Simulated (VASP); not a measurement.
# Ti3Cd (Pm-3m) in VASP: a series of runs

One crystal, Ti3Cd, is run at these levels: r2SCAN; tasks: single point.

Everything below comes from runs of VASP 6.6.1. Logs are shortened: lines on timing, memory, paths and dates and some standing lists are left out, and cuts for length are marked.

### Step 1. The crystal as given

Symmetry: Pm-3m, No. 221, cubic system. The conventional cell has a = 4.135 Å, b = 4.135 Å, c = 4.135 Å, α = 90.00°, β = 90.00°, γ = 90.00°. Around Ti (site symmetry 4/mmm) lie 8 Ti at 2.92 Å and 4 Cd at 2.92 Å. Cd (site symmetry m-3m) has 12 Ti at 2.92 Å as nearest neighbours.

The cell comes from a database or a generator and needn't be the stable form of this composition.

### Step 2. Single point, r2SCAN

The input, POSCAR:

```
Ti3Cd
1.0
    4.1347424213      0.0000000000      0.0000000000
    0.0000000000      4.1347424213      0.0000000000
    0.0000000000      0.0000000000      4.1347424213
Ti Cd
3 1
Direct
    0.0000000000      0.5000000000      0.5000000000
    0.5000000000      0.0000000000      0.5000000000
    0.5000000000      0.5000000000      0.0000000000
    0.0000000000      0.0000000000      0.0000000000
```

The input, INCAR.step1:

```
ALGO = Normal
EDIFF = 1E-4
ENCUT = 520
GGA = PE
ISMEAR = 0
LASPH = True
LCHARG = False
LREAL = False
LWAVE = True
NBANDS = 32
NELM = 100
PREC = Accurate
SIGMA = 0.1
```

The input, INCAR.step2:

```
ALGO = Normal
EDIFF = 1E-7
ENCUT = 520
ISIF = 2
ISMEAR = 0
ISTART = 1
LASPH = True
LCHARG = False
LMIXTAU = True
LREAL = False
LWAVE = False
METAGGA = R2SCAN
NBANDS = 32
NELM = 100
PREC = Accurate
SIGMA = 0.1
```

The input, KPOINTS:

```
k-points
0
Gamma
  10 10 10
```

Potentials or basis: VASP PAW PBE potentials, release 64 (Ti_sv, Cd).

The run is started by

```bash
$ cat potpaw_PBE.64/Ti_sv/POTCAR potpaw_PBE.64/Cd/POTCAR > POTCAR
$ cp INCAR.step1 INCAR
$ mpirun -np 1 vasp_std > vasp.out
$ cp INCAR.step2 INCAR
$ mpirun -np 1 vasp_std > vasp.out
```

OUTCAR:

```text
EDIFF = 1E-7
   ENCUT = 520
   ISIF = 2
   ISMEAR = 0
   ISTART = 1
   LASPH = True
   LREAL = False
   METAGGA = R2SCAN
   NELM = 100
   PREC = Accurate

 ion  position               nearest neighbor table
   1  0.000  0.500  0.500-   4 2.92   4 2.92   4 2.92   4 2.92
   2  0.500  0.000  0.500-   4 2.92   4 2.92   4 2.92   4 2.92
   3  0.500  0.500  0.000-   4 2.92   4 2.92   4 2.92   4 2.92
   4  0.000  0.000  0.000-   1 2.92   2 2.92   3 2.92   1 2.92   2 2.92   1 2.92   3 2.92   1 2.92
                             2 2.92   3 2.92   2 2.92   3 2.92

  LATTYP: Found a simple cubic cell.
 ALAT       =     4.1347424213

  Lattice vectors:

 A1 = (   4.1347424213,   0.0000000000,   0.0000000000)
 A2 = (   0.0000000000,   4.1347424213,   0.0000000000)
 A3 = (   0.0000000000,   0.0000000000,   4.1347424213)

Analysis of symmetry for initial positions (statically):
=====================================================================
 Subroutine PRICEL returns:
 Original cell was already a primitive cell.

 Routine SETGRP: Setting up the symmetry group for a
 simple cubic supercell.

 Subroutine GETGRP returns: Found 48 space group operations
 (whereof 48 operations were pure point group operations)
 out of a pool of 48 trial point group operations.

The static configuration has the point symmetry O_h .

Analysis of symmetry for dynamics (positions and initial velocities):
=====================================================================
 Subroutine PRICEL returns:
 Original cell was already a primitive cell.

 Routine SETGRP: Setting up the symmetry group for a
 simple cubic supercell.

 Subroutine GETGRP returns: Found 48 space group operations
 (whereof 48 operations were pure point group operations)
 out of a pool of 48 trial point group operations.

The dynamic configuration has the point symmetry O_h .

 Subroutine INISYM returns: Found 48 space group operations
 (whereof 48 operations are pure point group operations),
 and found     1 'primitive' translations

----------------------------------------------------------------------------------------

                                     Primitive cell

  volume of cell :      70.6879

  direct lattice vectors                    reciprocal lattice vectors
     4.134742421  0.000000000  0.000000000     0.241853034  0.000000000  0.000000000
     0.000000000  4.134742421  0.000000000     0.000000000  0.241853034  0.000000000
     0.000000000  0.000000000  4.134742421     0.000000000  0.000000000  0.241853034

  length of vectors
[... 89 lines left out ...]
   NSW    =      0    number of steps for IOM
   IBRION =     -1    ionic relax: 0-MD 1-quasi-New 2-CG
   NFREE  =      0    steps in history (QN), initial steepest desc. (CG)
   ISIF   =      2    stress and relaxation
   ISYM   =      2    0-nonsym 1-usesym 2-fastsym
   POTIM  = 0.5000    time-step for ionic-motion
   TEBEG  =    0.0;   TEEND  =   0.0 temperature during run
   PSTRESS=    0.0 pullay stress
   NELECT =      48.0000    total number of electrons
   NUPDOWN=      -1.0000    fix difference up-down
   EMIN   =  10.00;   EMAX   =-10.00  energy-range for DOS
   EFERMI =   0.00;   METHOD = LEGACY
   ISMEAR =     0;   SIGMA  =   0.10  broadening in eV -4-tet -1-fermi 0-gaus
   EFERMI_NEDOS =   21; number of points for ismear=-14 and -15
   IALGO  =     38    algorithm
   IMIX   =      4    mixing-type and parameters
     AMIX     =   0.40;   BMIX     =  1.00
     AMIX_MAG =   1.60;   BMIX_MAG =  1.00
  volume/ion in A,a.u.               =      17.67       119.26
  Fermi-wavevector in a.u.,A,eV,Ry     =   1.438931  2.719186 28.171187  2.070524
  Thomas-Fermi vector in A             =   2.557843
   LORBIT       =      0    0 simple, 1 ext, 2 COOP (PROOUT), +10 PAW based schemes
   METAGGA = R2SCAN    functional components
   LHFCALC =     F    Hartree Fock is set to
   AEXX    =    0.0000 exact exchange contribution
   IVDW    =     0    specifies the selected vdW correction
   LEPSILON=     F    determine dielectric tensor
   LRPA    =     F    only Hartree local field effects (RPA)
 non-spin polarized calculation
 Gauss-broadening in eV      SIGMA  =   0.10
  energy-cutoff  :      520.00
  volume of cell :       70.69
 maximum number of plane-waves:      1935
 NGX is ok and might be reduce to    32
   NGX = 15   NGY = 15   NGZ = 15

 number of electron      48.0000001 magnetization

 Free energy of the ion-electron system (eV)
  ---------------------------------------------------
  ext. energy  EPLUGINS =         0.00000000
  ---------------------------------------------------
  free energy    TOTEN  =       -58.82711723 eV

  energy without entropy =      -58.80341162  energy(sigma->0) =      -58.81526443

 E-fermi :   6.9238     XC(G=0): -12.5458

 val. band max:        6.9181108954   @ k =   0.3000   0.3000   0.2000
 cond. band min:       6.9272363580   @ k =   0.5000   0.4000   0.1000
 fundamental gap:      0.0091254626
 Fermi energy:         6.9237741500

 k-point     1 :       0.0000    0.0000    0.0000
  band No.  band energies     occupation
      1     -52.1672      2.00000
      2     -52.0482      2.00000
      3     -52.0482      2.00000
      4     -27.5380      2.00000
      5     -27.5380      2.00000
      6     -27.5380      2.00000
[... 829 lines left out ...]
     31       9.7016      0.00000
     32       9.7228      0.00000

 [... further k-points ...]

------------------------ aborting loop because EDIFF is reached ----------------------------------------

  FORCE on cell =-STRESS in cart. coord.  units (eV):
  Direction    XX          YY          ZZ          XY          YZ          ZX
  --------------------------------------------------------------------------------------
  -------------------------------------------------------------------------------------
  Total        0.2332000      0.2332000      0.2332000      0.0000000      0.0000000     -0.0000000
  in kB        5.2855923      5.2855923      5.2855923      0.0000000      0.0000000     -0.0000000
  external PRESSURE =       5.2855923 kB  Pullay stress =       0.0000000 kB

 VOLUME and BASIS-vectors are now :
 -----------------------------------------------------------------------------
  energy-cutoff  :      520.00
  volume of cell :       70.69
      direct lattice vectors                 reciprocal lattice vectors
     4.134742421  0.000000000  0.000000000     0.241853034  0.000000000  0.000000000
     0.000000000  4.134742421  0.000000000     0.000000000  0.241853034  0.000000000
     0.000000000  0.000000000  4.134742421     0.000000000  0.000000000  0.241853034

 POSITION                                       TOTAL-FORCE (eV/Angst)
 -----------------------------------------------------------------------------------
      0.00000      2.06737      2.06737         0.000000      0.000000      0.000000
      2.06737      0.00000      2.06737         0.000000      0.000000      0.000000
      2.06737      2.06737      0.00000         0.000000      0.000000      0.000000
      0.00000      0.00000      0.00000         0.000000      0.000000      0.000000
 -----------------------------------------------------------------------------------
    total drift:                                0.000000     -0.000000     -0.000000

  FREE ENERGIE OF THE ION-ELECTRON SYSTEM (eV)
  ---------------------------------------------------
  free  energy   TOTEN  =       -58.8271172297 eV

  energy  without entropy=      -58.8034116206  energy(sigma->0) =      -58.81526443
```

OUTCAR.step1:

```text
EDIFF = 1E-4
   ENCUT = 520
   GGA = PE
   ISMEAR = 0
[... 1071 lines left out ...]
      0.00000      2.06737      2.06737         0.000000      0.000000      0.000000
      2.06737      0.00000      2.06737         0.000000      0.000000      0.000000
      2.06737      2.06737      0.00000         0.000000      0.000000      0.000000
      0.00000      0.00000      0.00000         0.000000      0.000000      0.000000
 -----------------------------------------------------------------------------------
    total drift:                                0.000000     -0.000000     -0.000000

  FREE ENERGIE OF THE ION-ELECTRON SYSTEM (eV)
  ---------------------------------------------------
  free  energy   TOTEN  =       -24.1019019026 eV

  energy  without entropy=      -24.0781940910  energy(sigma->0) =      -24.09004800
```

OSZICAR.step1:

```text
N       E                     dE             d eps       ncg     rms          rms(c)
DAV:   1     0.602218510279E+03    0.60222E+03   -0.24803E+04  3624   0.184E+03
DAV:   2     0.378395441707E+02   -0.56438E+03   -0.54837E+03  3640   0.544E+02
DAV:   3    -0.220145002652E+02   -0.59854E+02   -0.57849E+02  5896   0.157E+02
DAV:   4    -0.270868886123E+02   -0.50724E+01   -0.49114E+01  5328   0.416E+01
DAV:   5    -0.273502903990E+02   -0.26340E+00   -0.26316E+00  4880   0.758E+00    0.144E+01
DAV:   6    -0.241247942455E+02    0.32255E+01   -0.13030E+01  4296   0.286E+01    0.407E+00
DAV:   7    -0.240868288538E+02    0.37965E-01   -0.10038E+00  5104   0.611E+00    0.322E+00
DAV:   8    -0.240951236861E+02   -0.82948E-02   -0.80746E-02  4152   0.237E+00    0.113E+00
DAV:   9    -0.241011082519E+02   -0.59846E-02   -0.19433E-02  4544   0.985E-01    0.157E-01
DAV:  10    -0.241018257367E+02   -0.71748E-03   -0.33322E-03  4608   0.264E-01    0.960E-02
DAV:  11    -0.241019019026E+02   -0.76166E-04   -0.15290E-04  3368   0.920E-02
   1 F= -.24101902E+02 E0= -.24090048E+02  d E =-.237078E-01
```

Wall time 2.6 min (1 thread of Intel Xeon 6975P-C (Granite Rapids), shared host); peak memory 0.26 GiB.

Results:

```
Free energy            : -58.8271 eV
Pressure               : 0.5 GPa
Band gap on the k mesh : none (metal or under the smearing width)
```

Caveat: the PAW data sets were made with another functional, which shifts forces and pressure a little.

### Step 3. Single point, r2SCAN

POSCAR is that of step 2.

The input, INCAR.step1:

```
SYSTEM = Ti3Cd
ALGO     = Normal         ! electronic algorithm
EDIFF    = 1E-4           ! SCF threshold, eV
ENCUT    = 520            ! plane-wave cutoff, eV
GGA      = PE             ! functional
ISMEAR   = 0              ! smearing method
LASPH    = .TRUE.         ! aspherical terms in the spheres
LCHARG   = .FALSE.        ! write CHGCAR
LREAL    = .FALSE.        ! projectors in reciprocal space
LWAVE    = .TRUE.         ! write WAVECAR
NBANDS   = 32             ! bands
NELM     = 100            ! most SCF steps
PREC     = Accurate       ! precision mode
SIGMA    = 0.1            ! smearing width, eV
```

The input, INCAR.step2:

```
SYSTEM = Ti3Cd
ALGO     = Normal         ! electronic algorithm
EDIFF    = 1E-7           ! SCF threshold, eV
ENCUT    = 520            ! plane-wave cutoff, eV
ISIF     = 2              ! what is computed and relaxed
ISMEAR   = 0              ! smearing method
ISTART   = 1            
LASPH    = .TRUE.         ! aspherical terms in the spheres
LCHARG   = .TRUE.         ! write CHGCAR
LELF     = .TRUE.         ! ELF
LMIXTAU  = .TRUE.       
LREAL    = .FALSE.        ! projectors in reciprocal space
LVHAR    = .TRUE.       
LWAVE    = .FALSE.        ! write WAVECAR
METAGGA  = R2SCAN         ! meta-GGA
NBANDS   = 32             ! bands
NELM     = 100            ! most SCF steps
PREC     = Accurate       ! precision mode
SIGMA    = 0.1            ! smearing width, eV
```

The input, KPOINTS:

```
k-points
0
G
  10 10 10
  0 0 0
```

Potentials or basis: VASP PAW PBE potentials, release 64 (Ti_sv, Cd).

The run is started by

```bash
$ cat potpaw_PBE.64/Ti_sv/POTCAR potpaw_PBE.64/Cd/POTCAR > POTCAR
$ cp INCAR.step1 INCAR
$ mpirun -np 1 vasp_std > vasp.out
$ cp INCAR.step2 INCAR
$ mpirun -np 1 vasp_std > vasp.out
```

Wall time 2.6 min (1 thread of Intel Xeon 6975P-C (Granite Rapids), shared host); peak memory 0.25 GiB.

The run converged. Its results:

* Free energy: -58.8271 eV
* Pressure: 0.5 GPa
* Band gap on the k mesh: none (metal or under the smearing width)

Levels at points of the mesh, in eV from the Fermi level:
```csv
k point,band 22,band 23,band 24,band 25,band 26,band 27
"(0.00, 0.00, 0.00)",-0.74,-0.72,-0.72,1.73,1.73,1.73
"(0.50, 0.00, 0.00)",-0.90,-0.57,0.42,0.67,0.67,1.19
"(0.50, 0.50, 0.00)",-0.99,-0.36,-0.02,-0.02,0.92,0.92
"(0.50, 0.50, 0.50)",-0.70,-0.70,-0.70,0.52,0.84,0.84
```

Caveat: the PAW data sets were made with another functional, which shifts forces and pressure a little.

### Step 4. Single point, r2SCAN

This run uses another cell than the first one, of 17.88 Å³/atom, 1.012 times its volume.

The input, POSCAR:

```
Ti3Cd
1.0
    4.1510090000      0.0000000000      0.0000000000
    0.0000000000      4.1510090000      0.0000000000
    0.0000000000      0.0000000000      4.1510090000
Ti Cd
3 1
Direct
    0.0000000000      0.5000000000      0.5000000000
    0.5000000000      0.0000000000      0.5000000000
    0.5000000000      0.5000000000      0.0000000000
    0.0000000000      0.0000000000      0.0000000000
```

The input, INCAR.step1:

```
SYSTEM = Ti3Cd
ALGO = Normal ; EDIFF = 1E-4
ENCUT = 520 ; GGA = PE
ISMEAR = 0 ; LASPH = .TRUE.
LCHARG = .FALSE. ; LREAL = .FALSE.
LWAVE = .TRUE. ; NBANDS = 32
NELM = 100 ; PREC = Accurate
SIGMA = 0.1
```

The input, INCAR.step2:

```
SYSTEM = Ti3Cd
ALGO = Normal ; EDIFF = 1E-6
ENCUT = 520 ; ISIF = 2
ISMEAR = 0 ; ISTART = 1
LASPH = .TRUE. ; LCHARG = .TRUE.
LELF = .TRUE. ; LMIXTAU = .TRUE.
LREAL = .FALSE. ; LVHAR = .TRUE.
LWAVE = .FALSE. ; METAGGA = R2SCAN
NBANDS = 32 ; NELM = 100
PREC = Accurate ; SIGMA = 0.1
```

The input, KPOINTS:

```
k-points
0
G
  4 4 4
  0 0 0
```

The run is started by

```bash
$ cat potpaw_PBE.64/Ti_sv/POTCAR potpaw_PBE.64/Cd/POTCAR > POTCAR
$ cp INCAR.step1 INCAR
$ mpirun -np 1 vasp_std > vasp.out
$ cp INCAR.step2 INCAR
$ mpirun -np 1 vasp_std > vasp.out
```

Wall time 43 s (1 thread of Intel Xeon 6975P-C (Granite Rapids), shared host); peak memory 0.18 GiB.

The run converged. Its results:

```yaml
Free_energy: -58.7971 eV
Pressure: -0.3 GPa
Band_gap_on_the_k_mesh: none (metal or under the smearing width)
```

Levels at points of the mesh, in eV from the Fermi level:
```
           k point  band 20  band 21  band 22  band 23  band 24  band 25  band 26  band 27  band 28  band 29
(0.00, 0.00, 0.00)    -0.75    -0.75    -0.75    -0.75    -0.75     1.67     1.67     1.67     2.07     2.07
(0.50, 0.00, 0.00)    -1.65    -0.91    -0.91    -0.57     0.38     0.64     0.64     1.15     1.63     1.86
(0.50, 0.50, 0.00)    -3.00    -1.47    -1.00    -0.37    -0.03    -0.03     0.89     0.89     1.74     1.86
(0.50, 0.50, 0.50)    -1.48    -1.48    -0.74    -0.74    -0.74     0.50     0.81     0.81     0.81     2.22
```

Caveat: the k mesh is coarse (spacing up to 0.38 Å⁻¹), so the values aren't converged; the PAW data sets were made with another functional, which shifts forces and pressure a little.
